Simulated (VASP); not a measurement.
Set up this calculation in VASP 6.6.1, as the native input.

```yaml
Task: single point
Functional: PBE
Dispersion: D3(BJ)
Potentials_or_basis: VASP PAW PBE potentials, release 64 (H, Br, N)
Cutoff: 520 eV
k_mesh: 2 × 2 × 2
Occupations: fermi-dirac, width 0.05 eV
Spin: no spin polarisation
Dipole_correction: no
Further_INCAR_settings: LREAL = Auto; ALGO = Fast; EDIFF = 1e-06; NBANDS = 48
```

The structure of H15Br4N4 (a cell with a defect) lies in POSCAR:

```
H15Br4N4
1.0
   -4.0800000000      4.0800000000      4.0800000000
    4.0800000000     -4.0800000000      4.0800000000
    4.0800000000      4.0800000000     -4.0800000000
H Br N
15 4 4
Direct
   -0.0613848039      0.0718137255      0.0323651961
    1.0390563725      0.4474509804      0.3778063725
    0.4970833333      0.8230514706      0.4660171569
    0.2909191176      0.4425857843     -0.0782107843
    0.3116789216     -0.0931740196      0.4586519608
    0.0331127451      0.0309926471      0.8431004902
   -0.0599877451      0.2713480392      0.4652083333
    0.5965563725      0.1130392157      0.6569975490
    0.5547303922      0.5157475490     -0.0814583333
    0.1755514706      0.5008333333      0.6414338235
    0.2225490196      1.1242647059      0.1168137255
   -0.0608455882      0.5276348039      0.5268137255
    1.0008578431     -0.1531740196     -0.0573406863
    0.4941176471      0.0056250000      0.3666053922
    0.4539705882      0.6968137255     -0.0737745098
    0.6267524510      0.5368137255      0.5519730392
   -0.0666666667     -0.0673774510      0.4654411765
   -0.0656250000      0.4652573529      0.0216666667
    0.5124142157      0.0729534314     -0.0112254902
    0.0470588235      0.0195955882     -0.0134926471
    0.4144485294      0.5335661765     -0.1124019608
    0.4722181373     -0.0349019608      0.4930024510
    0.0279534314      0.4508333333      0.5091053922
```

These files were run (other wordings do the same):

INCAR

```
SYSTEM = H15Br4N4
PREC = Accurate ; ENCUT = 520
EDIFF = 1E-6 ; ISMEAR = -1
SIGMA = 0.05 ; LREAL = Auto
LASPH = .True. ; NELM = 100
ALGO = Fast ; ISIF = 2
LWAVE = .False. ; LCHARG = .False.
GGA = PE ; IVDW = 12
NBANDS = 48
```

KPOINTS

```
Automatic mesh
0
Gamma
  2 2 2
  0 0 0
```

Potentials or basis: VASP PAW PBE potentials, release 64 (H, Br, N).

The run is started by

```bash
$ cat potpaw_PBE.64/H/POTCAR potpaw_PBE.64/Br/POTCAR potpaw_PBE.64/N/POTCAR > POTCAR
$ mpirun -np 1 vasp_std > vasp.out
```

It gave:

- Pressure: 2.1 GPa
- Largest force: 4.576 eV/Å
- Band gap on the k mesh: none (metal or under the smearing width)
- Dispersion energy per atom: -0.078 eV

Caveat: the k mesh is coarse (spacing up to 0.54 Å⁻¹), so the values aren't converged; an odd number of electrons without spin polarisation forces a metal; a magnetic or distorted state may lie lower.

Wall time 2.7 min on 1 thread of Intel(R) Xeon(R) Platinum 8488C (Sapphire Rapids), with other jobs on the host, peak memory 0.41 GiB.
